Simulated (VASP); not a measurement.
# LaMgO3 (P1) in VASP: a series of runs

Runs on LaMgO3. Level: PBEsol. Tasks: single point.

All numbers are computed with VASP 6.6.1; they aren't measurements. Logs are shortened: lines on timing, memory, paths and dates and some standing lists are left out, and cuts for length are marked.

### Step 1. The crystal as given

The typed cell holds 5 atoms: a = 3.946 Å, b = 3.946 Å, c = 3.946 Å, α = 90.00°, β = 90.00°, γ = 90.00°.

The cell comes from a database or a generator and needn't be the stable form of this composition.

### Step 2. Single point, PBEsol

Contents of INCAR:

```
SYSTEM = LaMgO3
  PREC = Accurate
  ENCUT = 520
  EDIFF = 1E-7
  ISMEAR = -1
  SIGMA = 0.1
  LREAL = .False.
  LASPH = .True.
  NELM = 100
  ALGO = Normal
  ISIF = 2
  LWAVE = .False.
  LCHARG = .False.
  GGA = PS
  NBANDS = 24
```

Contents of KPOINTS:

```
regular mesh
0
Gamma
  4 4 4
  0 0 0
```

Contents of POSCAR:

```
LaMgO3
1.0
    3.9457900000      0.0000000000      0.0000000000
    0.0000000000      3.9457900000      0.0000000000
    0.0000000000      0.0000000000      3.9457900000
La Mg O
1 1 3
Direct
    0.0171300000      0.0463600000      0.9658600000
    0.5173700000      0.5664100000      0.4807300000
    0.4989600000      0.4639900000      0.0142100000
    0.4671500000      0.0155900000      0.4927800000
    0.9897500000      0.4846500000      0.5067700000
```

Potentials or basis: VASP PAW PBE potentials, release 64 (La, Mg, O).

Command:

```
$ cat potpaw_PBE.64/La/POTCAR potpaw_PBE.64/Mg/POTCAR potpaw_PBE.64/O/POTCAR > POTCAR
$ mpirun -np 1 vasp_std > vasp.out
```

OUTCAR:

```text
SYSTEM = LaMgO3
   PREC = Accurate
   ENCUT = 520
   EDIFF = 1E-7
   ISMEAR = -1
   LREAL = .False.
   LASPH = .True.
   NELM = 100
   ISIF = 2
   GGA = PS

 ion  position               nearest neighbor table
   1  0.017  0.046  0.966-   5 2.51   3 2.52   4 2.58   3 2.63   4 2.74   5 2.75   2 3.34   2 3.34
                             2 3.41   2 3.41   2 3.43   2 3.43   2 3.50   2 3.50
   2  0.517  0.566  0.481-   4 1.78   3 1.89   5 1.89   5 2.11   3 2.14   4 2.18   1 3.34   1 3.34
                             1 3.41   1 3.41   1 3.43   1 3.43   1 3.50   1 3.50
   3  0.499  0.464  0.014-   2 1.89   2 2.14   1 2.52   1 2.63
   4  0.467  0.016  0.493-   2 1.78   2 2.18   1 2.58   1 2.74
   5  0.990  0.485  0.507-   2 1.89   2 2.11   1 2.51   1 2.75

  LATTYP: Found a simple cubic cell.
 ALAT       =     3.9457900000

  Lattice vectors:

 A1 = (   3.9457900000,   0.0000000000,   0.0000000000)
 A2 = (   0.0000000000,   3.9457900000,   0.0000000000)
 A3 = (   0.0000000000,   0.0000000000,   3.9457900000)

Analysis of symmetry for initial positions (statically):
=====================================================================
 Subroutine PRICEL returns:
 Original cell was already a primitive cell.

 Routine SETGRP: Setting up the symmetry group for a
 simple cubic supercell.

 Subroutine GETGRP returns: Found  1 space group operations
 (whereof  1 operations were pure point group operations)
 out of a pool of 48 trial point group operations.

The static configuration has the point symmetry C_1 .

Analysis of symmetry for dynamics (positions and initial velocities):
=====================================================================
 Subroutine PRICEL returns:
 Original cell was already a primitive cell.

 Routine SETGRP: Setting up the symmetry group for a
 simple cubic supercell.

 Subroutine GETGRP returns: Found  1 space group operations
 (whereof  1 operations were pure point group operations)
 out of a pool of 48 trial point group operations.

The dynamic configuration has the point symmetry C_1 .

 Subroutine INISYM returns: Found  1 space group operations
 (whereof  1 operations are pure point group operations),
 and found     1 'primitive' translations

----------------------------------------------------------------------------------------

                                     Primitive cell

  volume of cell :      61.4330

  direct lattice vectors                    reciprocal lattice vectors
     3.945790000  0.000000000  0.000000000     0.253434673  0.000000000  0.000000000
     0.000000000  3.945790000  0.000000000     0.000000000  0.253434673  0.000000000
     0.000000000  0.000000000  3.945790000     0.000000000  0.000000000  0.253434673

  length of vectors
     3.945790000  3.945790000  3.945790000     0.253434673  0.253434673  0.253434673

  position of ions in fractional coordinates (direct lattice)
     0.017130000  0.046360000  0.965860000
     0.517370000  0.566410000  0.480730000
     0.498960000  0.463990000  0.014210000
     0.467150000  0.015590000  0.492780000
     0.989750000  0.484650000  0.506770000

  ion indices of the primitive-cell ions
   primitive index   ion index
                 1           1
                 2           2
                 3           3
                 4           4
                 5           5

----------------------------------------------------------------------------------------

 KPOINTS: regular mesh

Automatic generation of k-mesh.
 Grid dimensions read from file:
 generate k-points for:    4    4    4

 Generating k-lattice:

  Cartesian coordinates                     Fractional coordinates (reciprocal lattice)
     0.063358668  0.000000000  0.000000000     0.250000000  0.000000000  0.000000000
     0.000000000  0.063358668  0.000000000     0.000000000  0.250000000  0.000000000
     0.000000000  0.000000000  0.063358668     0.000000000  0.000000000  0.250000000

  Length of vectors
     0.063358668  0.063358668  0.063358668

  Shift w.r.t. Gamma in fractional coordinates (k-lattice)
     0.000000000  0.000000000  0.000000000

 Subroutine IBZKPT returns following result:
 ===========================================

 Found     36 irreducible k-points:

 Following reciprocal coordinates:
            Coordinates               Weight
  0.000000  0.000000  0.000000      1.000000
  0.250000  0.000000  0.000000      2.000000
  0.000000  0.250000  0.000000      2.000000
  0.000000  0.000000  0.250000      2.000000
  0.500000  0.000000  0.000000      1.000000
  0.000000  0.500000  0.000000      1.000000
[... 16 lines left out ...]
  0.250000  0.250000  0.250000      2.000000
 -0.250000  0.250000  0.250000      2.000000
 [... further k-points ...]
   k-points           NKPTS =     36   k-points in BZ     NKDIM =     36   number of bands    NBANDS=     24
   number of dos      NEDOS =    301   number of ions     NIONS =      5
   total plane-waves  NPLWV =  27000
   dimension x,y,z NGX =    30 NGY =   30 NGZ =   30
   dimension x,y,z NGXF=    60 NGYF=   60 NGZF=   60
   ions per type =               1   1   3
   NGX,Y,Z   is equivalent  to a cutoff of  12.64, 12.64, 12.64 a.u.
   NGXF,Y,Z  is equivalent  to a cutoff of  25.28, 25.28, 25.28 a.u.
 SYSTEM =  LaMgO3
   PREC   = accura    normal or accurate (medium, high low for compatibility)
   ISTART =      0    job   : 0-new  1-cont  2-samecut
   ICHARG =      2    charge: 1-file 2-atom 10-const
   ISPIN  =      1    spin polarized calculation?
   LNONCOLLINEAR =      F non collinear calculations
   LSORBIT =      F    spin-orbit coupling
   LASPH  =      T    aspherical Exc in radial PAW
   ENCUT  =  520.0 eV  38.22 Ry    6.18 a.u.   7.34  7.34  7.34*2*pi/ulx,y,z
   NELM   =    100;   NELMIN=  2; NELMDL= -5     # of ELM steps
   EDIFF  = 0.1E-06   stopping-criterion for ELM
   LREAL  =      F    real-space projection
   EDIFFG = 0.1E-05   stopping-criterion for IOM
   NSW    =      0    number of steps for IOM
   IBRION =     -1    ionic relax: 0-MD 1-quasi-New 2-CG
   NFREE  =      0    steps in history (QN), initial steepest desc. (CG)
   ISIF   =      2    stress and relaxation
   ISYM   =      2    0-nonsym 1-usesym 2-fastsym
   POTIM  = 0.5000    time-step for ionic-motion
   TEBEG  =    0.0;   TEEND  =   0.0 temperature during run
   PSTRESS=    0.0 pullay stress
   NELECT =      31.0000    total number of electrons
   NUPDOWN=      -1.0000    fix difference up-down
   EMIN   =  10.00;   EMAX   =-10.00  energy-range for DOS
   EFERMI =   0.00;   METHOD = LEGACY
   ISMEAR =    -1;   SIGMA  =   0.10  broadening in eV -4-tet -1-fermi 0-gaus
   EFERMI_NEDOS =   21; number of points for ismear=-14 and -15
   IALGO  =     38    algorithm
   IMIX   =      4    mixing-type and parameters
     AMIX     =   0.40;   BMIX     =  1.00
     AMIX_MAG =   1.60;   BMIX_MAG =  1.00
  volume/ion in A,a.u.               =      12.29        82.91
  Fermi-wavevector in a.u.,A,eV,Ry     =   1.303351  2.462976 23.112545  1.698724
  Thomas-Fermi vector in A             =   2.434359
   LORBIT       =      0    0 simple, 1 ext, 2 COOP (PROOUT), +10 PAW based schemes
   GGA     = PS    functional components
   LHFCALC =     F    Hartree Fock is set to
   AEXX    =    0.0000 exact exchange contribution
   IVDW    =     0    specifies the selected vdW correction
   LEPSILON=     F    determine dielectric tensor
   LRPA    =     F    only Hartree local field effects (RPA)
 non-spin polarized calculation
  energy-cutoff  :      520.00
  volume of cell :       61.43
 maximum number of plane-waves:      1671
 NGX is ok and might be reduce to    30
   NGX = 15   NGY = 15   NGZ = 15

 number of electron      30.9999998 magnetization

 Free energy of the ion-electron system (eV)
  ---------------------------------------------------
  ext. energy  EPLUGINS =         0.00000000
  ---------------------------------------------------
  free energy    TOTEN  =       -35.21455642 eV

  energy without entropy =      -35.06922987  energy(sigma->0) =      -35.14189315

 E-fermi :   5.1845     XC(G=0): -11.2653

 val. band max:        5.1832797957   @ k =   0.2500  -0.2500   0.2500
 cond. band min:       5.1875178404   @ k =   0.0000   0.2500   0.0000
 fundamental gap:      0.0042380447
 Fermi energy:         5.1845017812

 k-point     1 :       0.0000    0.0000    0.0000
  band No.  band energies     occupation
      1     -25.3280      2.00000
      2     -11.7519      2.00000
      3     -10.4158      2.00000
      4     -10.3268      2.00000
      5      -8.8173      2.00000
      6      -8.7604      2.00000
[... 16 lines left out ...]
     23       9.9295      0.00000
     24       9.9486      0.00000

 k-point     2 :       0.2500    0.0000    0.0000
  band No.  band energies     occupation
      1     -25.3010      2.00000
      2     -11.9614      2.00000
      3     -10.6966      2.00000
      4     -10.2957      2.00000
      5      -8.7509      2.00000
      6      -8.6651      2.00000
[... 16 lines left out ...]
     23       9.8752      0.00000
     24      10.0733      0.00000

 k-point     3 :       0.0000    0.2500    0.0000
  band No.  band energies     occupation
      1     -25.3025      2.00000
      2     -11.9220      2.00000
      3     -10.7031      2.00000
      4     -10.2692      2.00000
      5      -8.7607      2.00000
      6      -8.7471      2.00000
[... 16 lines left out ...]
     23       9.8937      0.00000
     24      10.3369      0.00000
[... 514 lines left out ...]
 k-point    23 :       0.2500    0.2500    0.2500
  band No.  band energies     occupation
      1     -25.2532      2.00000
      2     -11.8022      2.00000
      3     -10.8735      2.00000
      4     -10.7171      2.00000
      5      -8.7330      2.00000
      6      -8.5860      2.00000
[... 16 lines left out ...]
     23       9.9085      0.00000
     24      10.6726      0.00000

 k-point    24 :      -0.2500    0.2500    0.2500
  band No.  band energies     occupation
      1     -25.2532      2.00000
      2     -11.8079      2.00000
      3     -10.8623      2.00000
      4     -10.7138      2.00000
      5      -8.7433      2.00000
      6      -8.5884      2.00000
[... 16 lines left out ...]
     23       9.8954      0.00000
     24      10.7010      0.00000

 [... further k-points ...]
[... 5 lines left out ...]
  --------------------------------------------------------------------------------------
  -------------------------------------------------------------------------------------
  Total       -1.1084278      1.6232030     -1.1973331     -0.8740229      0.7783176      0.1976758
  in kB      -28.9078689     42.3332411    -31.2265249    -22.7945740     20.2985733      5.1553982
  external PRESSURE =      -5.9337176 kB  Pullay stress =       0.0000000 kB

 VOLUME and BASIS-vectors are now :
 -----------------------------------------------------------------------------
  energy-cutoff  :      520.00
  volume of cell :       61.43
      direct lattice vectors                 reciprocal lattice vectors
     3.945790000  0.000000000  0.000000000     0.253434673  0.000000000  0.000000000
     0.000000000  3.945790000  0.000000000     0.000000000  0.253434673  0.000000000
     0.000000000  0.000000000  3.945790000     0.000000000  0.000000000  0.253434673

 POSITION                                       TOTAL-FORCE (eV/Angst)
 -----------------------------------------------------------------------------------
      0.06759      0.18293      3.81108         0.217511      0.800905      0.032148
      2.04143      2.23493      1.89686        -1.133307     -3.461440      1.137843
      1.96879      1.83081      0.05607        -0.071951      0.316655     -1.767532
      1.84328      0.06151      1.94441        -0.099023      2.021725      0.322273
      3.90535      1.91233      1.99961         1.086770      0.322155      0.275268
 -----------------------------------------------------------------------------------
    total drift:                               -0.000039     -0.000385     -0.000055

  FREE ENERGIE OF THE ION-ELECTRON SYSTEM (eV)
  ---------------------------------------------------
  free  energy   TOTEN  =       -35.2145564247 eV

  energy  without entropy=      -35.0692298696  energy(sigma->0) =      -35.14189315
```

It took 55 s on 1 thread of Intel Xeon Platinum 8488C (Sapphire Rapids), shared host; peak memory 0.22 GiB.

Results:

* Free energy: -35.2146 eV
* Pressure: -0.6 GPa
* Largest force: 3.816 eV/Å
* Band gap on the k mesh: none (metal or under the smearing width)

Forces in eV/Å, atoms in the order of the input:
```
La   0.218  0.801  0.032
Mg  -1.133 -3.461  1.138
O   -0.072  0.317 -1.768
O   -0.099  2.022  0.322
O    1.087  0.322  0.275
```

Levels at points of the mesh, in eV from the Fermi level:
| k point | band 14 | band 15 | band 16 | band 17 | band 18 | band 19 |
| --- | --- | --- | --- | --- | --- | --- |
| (0.00, 0.00, 0.00) | 0.03 | 0.14 | 0.24 | 3.60 | 3.69 | 4.45 |
| (0.50, 0.00, 0.00) | -1.11 | -0.48 | -0.28 | 4.23 | 4.37 | 4.42 |
| (0.00, 0.50, 0.00) | -1.23 | -0.38 | -0.28 | 4.20 | 4.32 | 4.38 |
| (0.00, 0.00, 0.50) | -0.93 | -0.43 | -0.34 | 4.22 | 4.38 | 4.41 |
| (0.50, 0.50, 0.00) | -0.99 | -0.34 | 0.11 | 4.21 | 4.30 | 4.48 |
| (0.00, 0.50, 0.50) | -1.02 | -0.35 | 0.12 | 4.22 | 4.30 | 4.49 |
| (0.50, 0.00, 0.50) | -1.11 | -0.36 | -0.02 | 4.24 | 4.29 | 4.46 |
| (0.50, 0.50, 0.50) | -0.07 | 0.03 | 0.14 | 4.31 | 4.35 | 4.35 |

Caveat: the k mesh is coarse (spacing up to 0.40 Å⁻¹), so the values aren't converged; the PAW data sets were made with another functional, which shifts forces and pressure a little; an odd number of electrons without spin polarisation forces a metal; a magnetic or distorted state may lie lower.

### Step 3. Single point, PBEsol

Contents of INCAR:

```
SYSTEM = LaMgO3
PREC = Accurate ; ENCUT = 520
EDIFF = 1E-6 ; ISMEAR = -1
SIGMA = 0.1 ; LREAL = .FALSE.
LASPH = .TRUE. ; NELM = 60
ALGO = Normal ; ISIF = 2
LWAVE = .FALSE. ; LCHARG = .FALSE.
GGA = PS ; NBANDS = 24
```

Contents of KPOINTS:

```
regular mesh
0
G
  4 4 4
  0 0 0
```

Edit POSCAR of step 2 so:

```diff
@@ -11,3 +11,3 @@
     0.4989600000      0.4639900000      0.0142100000
-    0.4671500000      0.0155900000      0.4927800000
+    0.4671500000      0.0155900000      0.4937937387
     0.9897500000      0.4846500000      0.5067700000
```

Potentials or basis: VASP PAW PBE potentials, release 64 (La, Mg, O).

Command:

```
$ cat potpaw_PBE.64/La/POTCAR potpaw_PBE.64/Mg/POTCAR potpaw_PBE.64/O/POTCAR > POTCAR
$ mpirun -np 1 vasp_std > vasp.out
```

Run time: 58 s. Hardware: 1 thread of Intel Xeon Platinum 8488C (Sapphire Rapids), shared host; peak memory 0.21 GiB.

It converged, with:

```
Free energy            : -35.2158 eV
Pressure               : -0.6 GPa
Largest force          : 3.814 eV/Å
Band gap on the k mesh : none (metal or under the smearing width)
```

Forces in eV/Å, atoms in the order of the input:
```
La   0.217  0.800  0.028
Mg  -1.134 -3.459  1.138
O   -0.072  0.319 -1.757
O   -0.097  2.019  0.318
O    1.087  0.322  0.272
```

Stress tensor (GPa, compression positive):
```
-2.89 -2.28  0.51
-2.28  4.22  2.05
 0.51  2.05 -3.10
```

Levels at points of the mesh, in eV from the Fermi level:
```tsv
k point	band 14	band 15	band 16	band 17	band 18	band 19
(0.00, 0.00, 0.00)	0.03	0.14	0.24	3.60	3.69	4.45
(0.50, 0.00, 0.00)	-1.11	-0.48	-0.29	4.23	4.37	4.42
(0.00, 0.50, 0.00)	-1.23	-0.38	-0.28	4.20	4.32	4.38
(0.00, 0.00, 0.50)	-0.93	-0.43	-0.34	4.23	4.38	4.41
(0.50, 0.50, 0.00)	-0.99	-0.34	0.11	4.21	4.31	4.48
(0.00, 0.50, 0.50)	-1.02	-0.35	0.12	4.22	4.31	4.49
(0.50, 0.00, 0.50)	-1.11	-0.36	-0.02	4.24	4.29	4.46
(0.50, 0.50, 0.50)	-0.07	0.03	0.14	4.31	4.35	4.35
```

Caveat: the k mesh is coarse (spacing up to 0.40 Å⁻¹), so the values aren't converged; the PAW data sets were made with another functional, which shifts forces and pressure a little; an odd number of electrons without spin polarisation forces a metal; a magnetic or distorted state may lie lower.

### Step 4. Single point, PBEsol

Contents of INCAR:

```
PREC = Accurate
ENCUT = 520
EDIFF = 1E-7
ISMEAR = -1
SIGMA = 0.1
LREAL = False
LASPH = True
NELM = 80
ALGO = Normal
ISIF = 2
LWAVE = False
LCHARG = False
GGA = PS
NBANDS = 24
```

Contents of KPOINTS:

```
regular mesh
0
Gamma
  4 4 4
```

Edit POSCAR of step 3 so:

```diff
@@ -11,3 +11,3 @@
     0.4989600000      0.4639900000      0.0142100000
-    0.4671500000      0.0155900000      0.4937937387
+    0.4671500000      0.0155900000      0.4917662613
     0.9897500000      0.4846500000      0.5067700000
```

Command:

```
$ cat potpaw_PBE.64/La/POTCAR potpaw_PBE.64/Mg/POTCAR potpaw_PBE.64/O/POTCAR > POTCAR
$ mpirun -np 1 vasp_std > vasp.out
```

Wall time 61 s (1 thread of Intel Xeon Platinum 8488C (Sapphire Rapids), shared host); peak memory 0.22 GiB.

Results (log left out):

```
Free energy            : -35.2133 eV
Pressure               : -0.6 GPa
Largest force          : 3.818 eV/Å
Band gap on the k mesh : none (metal or under the smearing width)
```

Forces in eV/Å, atoms in the order of the input:
```
La   0.218  0.802  0.036
Mg  -1.133 -3.463  1.138
O   -0.072  0.315 -1.778
O   -0.101  2.025  0.326
O    1.087  0.322  0.278
```

Stress tensor (GPa, compression positive):
```
-2.90 -2.28  0.52
-2.28  4.24  2.01
 0.52  2.01 -3.15
```

Levels at points of the mesh, in eV from the Fermi level:
```tsv
k point	band 12	band 13	band 14	band 15	band 16	band 17	band 18	band 19	band 20	band 21
(0.00, 0.00, 0.00)	-1.27	-1.07	0.03	0.14	0.24	3.60	3.69	4.45	4.54	4.57
(0.50, 0.00, 0.00)	-2.04	-1.21	-1.11	-0.48	-0.28	4.23	4.37	4.42	4.49	4.53
(0.00, 0.50, 0.00)	-1.92	-1.41	-1.23	-0.38	-0.28	4.20	4.31	4.38	4.51	4.51
(0.00, 0.00, 0.50)	-1.96	-1.28	-0.93	-0.43	-0.34	4.22	4.38	4.40	4.50	4.52
(0.50, 0.50, 0.00)	-1.59	-1.02	-0.99	-0.34	0.11	4.21	4.30	4.48	4.51	4.53
(0.00, 0.50, 0.50)	-1.65	-1.07	-1.02	-0.35	0.12	4.22	4.30	4.49	4.50	4.53
(0.50, 0.00, 0.50)	-1.56	-1.13	-1.11	-0.36	-0.02	4.24	4.29	4.46	4.52	4.54
(0.50, 0.50, 0.50)	-0.38	-0.37	-0.07	0.03	0.14	4.31	4.34	4.35	4.50	4.56
```

Caveat: the k mesh is coarse (spacing up to 0.40 Å⁻¹), so the values aren't converged; the PAW data sets were made with another functional, which shifts forces and pressure a little; an odd number of electrons without spin polarisation forces a metal; a magnetic or distorted state may lie lower. The run has no spin-orbit coupling, so splittings on La are missing.

[end of part 1 of 2]
